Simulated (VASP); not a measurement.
# Nb2SnC (P6_3/mmc) in VASP: relaxation of the atoms with PBEsol

Aim: the relaxation of the atoms of Nb2SnC with PBEsol.

Everything below comes from runs of VASP 6.6.1. Logs are shortened: lines on timing, memory, paths and dates and some standing lists are left out, and cuts for length are marked.

### Step 1. The cell of the first run

It takes space group P6_3/mmc (No. 194, hexagonal). Conventional cell: a = 3.283 Å, b = 3.283 Å, c = 13.769 Å, α = 90.00°, β = 90.00°, γ = 120.00°. Within 3.9 Å of Sn (site symmetry -6m2) lie 6 Nb at 2.98 Å and 6 Sn at 3.28 Å. Nb (site symmetry 3m) has 3 C at 2.22 Å within 2.9 Å. Within 2.9 Å of C (site symmetry -3m) lie 6 Nb at 2.22 Å.

### Step 2. Relaxation of the atoms, PBEsol

File INCAR:

```
SYSTEM = Nb2SnC
PREC     = Accurate       ! precision mode
ENCUT    = 520            ! plane-wave cutoff, eV
EDIFF    = 1E-7           ! SCF threshold, eV
ISMEAR   = -1             ! smearing method
SIGMA    = 0.05           ! smearing width, eV
LREAL    = .False.        ! projectors in reciprocal space
LASPH    = .True.         ! aspherical terms in the spheres
NELM     = 120            ! most SCF steps
ALGO     = Normal         ! electronic algorithm
ISIF     = 2              ! what is computed and relaxed
LWAVE    = .False.        ! write WAVECAR
LCHARG   = .False.        ! write CHGCAR
GGA      = PS             ! functional
IBRION   = 2              ! ionic algorithm
NSW      = 60             ! ionic steps
EDIFFG   = -0.01          ! ionic threshold
GGA_COMPAT= .False.      
NELMIN   = 4
```

File KPOINTS:

```
Automatic mesh
0
Gamma
  8 8 2
  0 0 0
```

File POSCAR:

```
Nb2SnC
1.0
    3.2832070688      0.0000000000      0.0000000000
   -1.6416035344      2.8433407275      0.0000000000
    0.0000000000      0.0000000000     13.7686115800
Sn Nb C
2 4 2
Direct
    0.6666666667      0.3333333333      0.2500000000
    0.3333333333      0.6666666667      0.7500000000
    0.6666666667      0.3333333333      0.9166842900
    0.6666666667      0.3333333333      0.5833157100
    0.3333333333      0.6666666667      0.4166842900
    0.3333333333      0.6666666667      0.0833157100
    0.0000000000      0.0000000000      0.5000000000
    0.0000000000      0.0000000000      0.0000000000
```

Potentials or basis: VASP PAW PBE potentials, release 64 (Sn_d, Nb_sv, C).

Started as:

```console
$ cat potpaw_PBE.64/Sn_d/POTCAR potpaw_PBE.64/Nb_sv/POTCAR potpaw_PBE.64/C/POTCAR > POTCAR
$ mpirun -np 1 vasp_std > vasp.out
```

OUTCAR:

```text
SYSTEM = Nb2SnC
   PREC = Accurate
   ENCUT = 520
   EDIFF = 1E-7
   ISMEAR = -1
   LREAL = .False.
   LASPH = .True.
   NELM = 120
   ISIF = 2
   GGA = PS
   IBRION = 2
   NSW = 60
   EDIFFG = -0.01
   NELMIN = 4

 ion  position               nearest neighbor table
   1  0.667  0.333  0.250-   5 2.98   6 2.98   5 2.98   6 2.98   5 2.98   6 2.98
   2  0.333  0.667  0.750-   3 2.98   4 2.98   3 2.98   4 2.98   3 2.98   4 2.98
   3  0.667  0.333  0.917-   8 2.22   8 2.22   8 2.22   6 2.98   6 2.98   6 2.98   2 2.98   2 2.98
                             2 2.98
   4  0.667  0.333  0.583-   7 2.22   7 2.22   7 2.22   5 2.98   5 2.98   5 2.98   2 2.98   2 2.98
                             2 2.98
   5  0.333  0.667  0.417-   7 2.22   7 2.22   7 2.22   4 2.98   4 2.98   4 2.98   1 2.98   1 2.98
                             1 2.98
   6  0.333  0.667  0.083-   8 2.22   8 2.22   8 2.22   3 2.98   3 2.98   3 2.98   1 2.98   1 2.98
                             1 2.98
   7  0.000  0.000  0.500-   4 2.22   5 2.22   4 2.22   5 2.22   4 2.22   5 2.22
   8  0.000  0.000  0.000-   3 2.22   6 2.22   3 2.22   6 2.22   3 2.22   6 2.22

  LATTYP: Found a hexagonal cell.
 ALAT       =     3.2832070688
 C/A-ratio  =     4.1936470321

  Lattice vectors:

 A1 = (   3.2832070688,   0.0000000000,   0.0000000000)
 A2 = (  -1.6416035344,   2.8433407275,   0.0000000000)
 A3 = (   0.0000000000,   0.0000000000,  13.7686115800)

Analysis of symmetry for initial positions (statically):
=====================================================================
 Subroutine PRICEL returns:
 Original cell was already a primitive cell.

 Routine SETGRP: Setting up the symmetry group for a
 hexagonal supercell.

 Subroutine GETGRP returns: Found 24 space group operations
 (whereof 12 operations were pure point group operations)
 out of a pool of 24 trial point group operations.

The static configuration has the point symmetry D_3d.
 The point group associated with its full space group is D_6h.

Analysis of symmetry for dynamics (positions and initial velocities):
=====================================================================
 Subroutine PRICEL returns:
 Original cell was already a primitive cell.

 Routine SETGRP: Setting up the symmetry group for a
 hexagonal supercell.

 Subroutine GETGRP returns: Found 24 space group operations
 (whereof 12 operations were pure point group operations)
 out of a pool of 24 trial point group operations.

The dynamic configuration has the point symmetry D_3d.
 The point group associated with its full space group is D_6h.

 Subroutine INISYM returns: Found 24 space group operations
 (whereof 12 operations are pure point group operations),
 and found     1 'primitive' translations

----------------------------------------------------------------------------------------

                                     Primitive cell

  volume of cell :     128.5338

  direct lattice vectors                    reciprocal lattice vectors
     3.283207069  0.000000000  0.000000000     0.304580241  0.175849484  0.000000000
    -1.641603534  2.843340728  0.000000000     0.000000000  0.351698968  0.000000000
     0.000000000  0.000000000 13.768611580     0.000000000  0.000000000  0.072628964

  length of vectors
     3.283207069  3.283207069 13.768611580     0.351698968  0.351698968  0.072628964

  position of ions in fractional coordinates (direct lattice)
     0.666666667  0.333333333  0.250000000
     0.333333333  0.666666667  0.750000000
     0.666666667  0.333333333  0.916684290
     0.666666667  0.333333333  0.583315710
     0.333333333  0.666666667  0.416684290
     0.333333333  0.666666667  0.083315710
     0.000000000  0.000000000  0.500000000
     0.000000000  0.000000000  0.000000000

  ion indices of the primitive-cell ions
   primitive index   ion index
                 1           1
                 2           2
                 3           3
                 4           4
                 5           5
                 6           6
                 7           7
                 8           8

----------------------------------------------------------------------------------------

 KPOINTS: Automatic mesh

Automatic generation of k-mesh.
 Grid dimensions read from file:
 generate k-points for:    8    8    2

 Generating k-lattice:

  Cartesian coordinates                     Fractional coordinates (reciprocal lattice)
     0.038072530  0.021981186  0.000000000     0.125000000 -0.000000000  0.000000000
     0.000000000  0.043962371  0.000000000     0.000000000  0.125000000  0.000000000
     0.000000000  0.000000000  0.036314482     0.000000000  0.000000000  0.500000000

  Length of vectors
     0.043962371  0.043962371  0.036314482

  Shift w.r.t. Gamma in fractional coordinates (k-lattice)
     0.000000000  0.000000000  0.000000000

 Subroutine IBZKPT returns following result:
 ===========================================

 Found     20 irreducible k-points:

 Following reciprocal coordinates:
            Coordinates               Weight
  0.000000  0.000000  0.000000      1.000000
  0.125000  0.000000  0.000000      6.000000
  0.250000  0.000000  0.000000      6.000000
  0.375000  0.000000  0.000000      6.000000
  0.500000  0.000000  0.000000      3.000000
  0.125000  0.125000  0.000000      6.000000
[... 12 lines left out ...]
  0.250000  0.250000  0.500000      6.000000
  0.375000  0.250000  0.500000      6.000000
   k-points           NKPTS =     20   k-points in BZ     NKDIM =     20   number of bands    NBANDS=     52
   number of dos      NEDOS =    301   number of ions     NIONS =      8
   total plane-waves  NPLWV =  62208
   dimension x,y,z NGX =    24 NGY =   24 NGZ =  108
   dimension x,y,z NGXF=    48 NGYF=   48 NGZF=  216
   ions per type =               2   4   2
   NGX,Y,Z   is equivalent  to a cutoff of  12.15, 12.15, 13.04 a.u.
   NGXF,Y,Z  is equivalent  to a cutoff of  24.30, 24.30, 26.08 a.u.
 SYSTEM =  Nb2SnC
   PREC   = accura    normal or accurate (medium, high low for compatibility)
   ISTART =      0    job   : 0-new  1-cont  2-samecut
   ICHARG =      2    charge: 1-file 2-atom 10-const
   ISPIN  =      1    spin polarized calculation?
   LNONCOLLINEAR =      F non collinear calculations
   LSORBIT =      F    spin-orbit coupling
   LASPH  =      T    aspherical Exc in radial PAW
   ENCUT  =  520.0 eV  38.22 Ry    6.18 a.u.   6.10  6.10 25.60*2*pi/ulx,y,z
   NELM   =    120;   NELMIN=  4; NELMDL= -5     # of ELM steps
   EDIFF  = 0.1E-06   stopping-criterion for ELM
   LREAL  =      F    real-space projection
   EDIFFG = -.1E-01   stopping-criterion for IOM
   NSW    =     60    number of steps for IOM
   IBRION =      2    ionic relax: 0-MD 1-quasi-New 2-CG
   NFREE  =      1    steps in history (QN), initial steepest desc. (CG)
   ISIF   =      2    stress and relaxation
   ISYM   =      2    0-nonsym 1-usesym 2-fastsym
   POTIM  = 0.5000    time-step for ionic-motion
   TEBEG  =    0.0;   TEEND  =   0.0 temperature during run
   PSTRESS=    0.0 pullay stress
   NELECT =      88.0000    total number of electrons
   NUPDOWN=      -1.0000    fix difference up-down
   EMIN   =  10.00;   EMAX   =-10.00  energy-range for DOS
   EFERMI =   0.00;   METHOD = LEGACY
   ISMEAR =    -1;   SIGMA  =   0.05  broadening in eV -4-tet -1-fermi 0-gaus
   EFERMI_NEDOS =   21; number of points for ismear=-14 and -15
   IALGO  =     38    algorithm
   IMIX   =      4    mixing-type and parameters
     AMIX     =   0.40;   BMIX     =  1.00
     AMIX_MAG =   1.60;   BMIX_MAG =  1.00
  volume/ion in A,a.u.               =      16.07       108.42
  Fermi-wavevector in a.u.,A,eV,Ry     =   1.442879  2.726646 28.325971  2.081900
  Thomas-Fermi vector in A             =   2.561350
   LORBIT       =      0    0 simple, 1 ext, 2 COOP (PROOUT), +10 PAW based schemes
   GGA     = PS    functional components
   LHFCALC =     F    Hartree Fock is set to
   AEXX    =    0.0000 exact exchange contribution
   IVDW    =     0    specifies the selected vdW correction
   LEPSILON=     F    determine dielectric tensor
   LRPA    =     F    only Hartree local field effects (RPA)
 conjugate gradient relaxation of ions
 non-spin polarized calculation
  energy-cutoff  :      520.00
  volume of cell :      128.53
 maximum number of plane-waves:      3496
   NGX = 13   NGY = 13   NGZ = 51

--------------------------------------- Ionic step        1  -------------------------------------------

 number of electron      88.0000015 magnetization

 Free energy of the ion-electron system (eV)
  ---------------------------------------------------
  ext. energy  EPLUGINS =         0.00000000
  ---------------------------------------------------
  free energy    TOTEN  =       -75.76836944 eV

  energy without entropy =      -75.74724008  energy(sigma->0) =      -75.75780476

------------------------ aborting loop because EDIFF is reached ----------------------------------------

  FORCE on cell =-STRESS in cart. coord.  units (eV):
  Direction    XX          YY          ZZ          XY          YZ          ZX
  --------------------------------------------------------------------------------------
  -------------------------------------------------------------------------------------
  Total       -5.8799120     -5.8799120     -4.6932025      0.0000000     -0.0000000      0.0000000
  in kB      -73.2932672    -73.2932672    -58.5008998      0.0000000     -0.0000000      0.0000000
  external PRESSURE =     -68.3624780 kB  Pullay stress =       0.0000000 kB
[... 69 lines left out ...]
  energy  without entropy=      -75.7657593899  energy(sigma->0) =      -75.77524827

--------------------------------------- Ionic step        3  -------------------------------------------

 number of electron      88.0000023 magnetization

 Free energy of the ion-electron system (eV)
  ---------------------------------------------------
  ext. energy  EPLUGINS =         0.00000000
  ---------------------------------------------------
  free energy    TOTEN  =       -75.78502258 eV

  energy without entropy =      -75.76598008  energy(sigma->0) =      -75.77550133

 E-fermi :  11.2261     XC(G=0): -12.2738

 val. band max:       11.1038286877   @ k =   0.2500   0.0000   0.0000
 cond. band min:      11.2364201437   @ k =   0.1250   0.1250   0.0000
 fundamental gap:      0.1325914560
 Fermi energy:        11.2260867178

 k-point     1 :       0.0000    0.0000    0.0000
  band No.  band energies     occupation
      1     -44.0456      2.00000
      2     -44.0454      2.00000
      3     -43.9254      2.00000
      4     -43.9253      2.00000
      5     -20.5206      2.00000
      6     -20.5137      2.00000
[... 1124 lines left out ...]
  FREE ENERGIE OF THE ION-ELECTRON SYSTEM (eV)
  ---------------------------------------------------
  free  energy   TOTEN  =       -75.7850225846 eV

  energy  without entropy=      -75.7659800820  energy(sigma->0) =      -75.77550133

 reached required accuracy - stopping structural energy minimisation
```

Run time: 7.4 min. Hardware: 1 thread of Intel Xeon 8259CL, shared host; peak memory 0.31 GiB.

What came out:

```
Free energy               : -75.7850 eV
Energy gained by relaxing : 2.1 meV/atom
Ionic steps               : 3
Pressure after relaxing   : -5.8 GPa
Band gap on the k mesh    : zero (band 44 reaches 12.05 eV, above the bottom of band 45 at 10.41 eV)
```

The path:
| step | energy change (eV) | largest force (eV/Å) | pressure (GPa) |
| --- | --- | --- | --- |
| 1 | 0.0000 | 0.4391 | -6.84 |
| 2 | -0.0164 | 0.0589 | -5.70 |
| 3 | -0.0167 | 0.0001 | -5.84 |

Final structure:
```yaml
crystal:
  lattice:
    - [3.28321, 0.00000, 0.00000]
    - [-1.64160, 2.84334, 0.00000]
    - [0.00000, 0.00000, 13.76861]
  atoms:
    - { symbol: Sn, position: [0.66667, 0.33333, 0.25000] }
    - { symbol: Sn, position: [0.33333, 0.66667, 0.75000] }
    - { symbol: Nb, position: [0.66667, 0.33333, 0.91805] }
    - { symbol: Nb, position: [0.66667, 0.33333, 0.58195] }
    - { symbol: Nb, position: [0.33333, 0.66667, 0.41805] }
    - { symbol: Nb, position: [0.33333, 0.66667, 0.08195] }
    - { symbol: C, position: [0.00000, 0.00000, 0.50000] }
    - { symbol: C, position: [0.00000, 0.00000, 0.00000] }
```

Caveat: the PAW data sets were made with another functional, which shifts forces and pressure a little; spin-orbit coupling is left out, which moves the levels of the heavy elements.
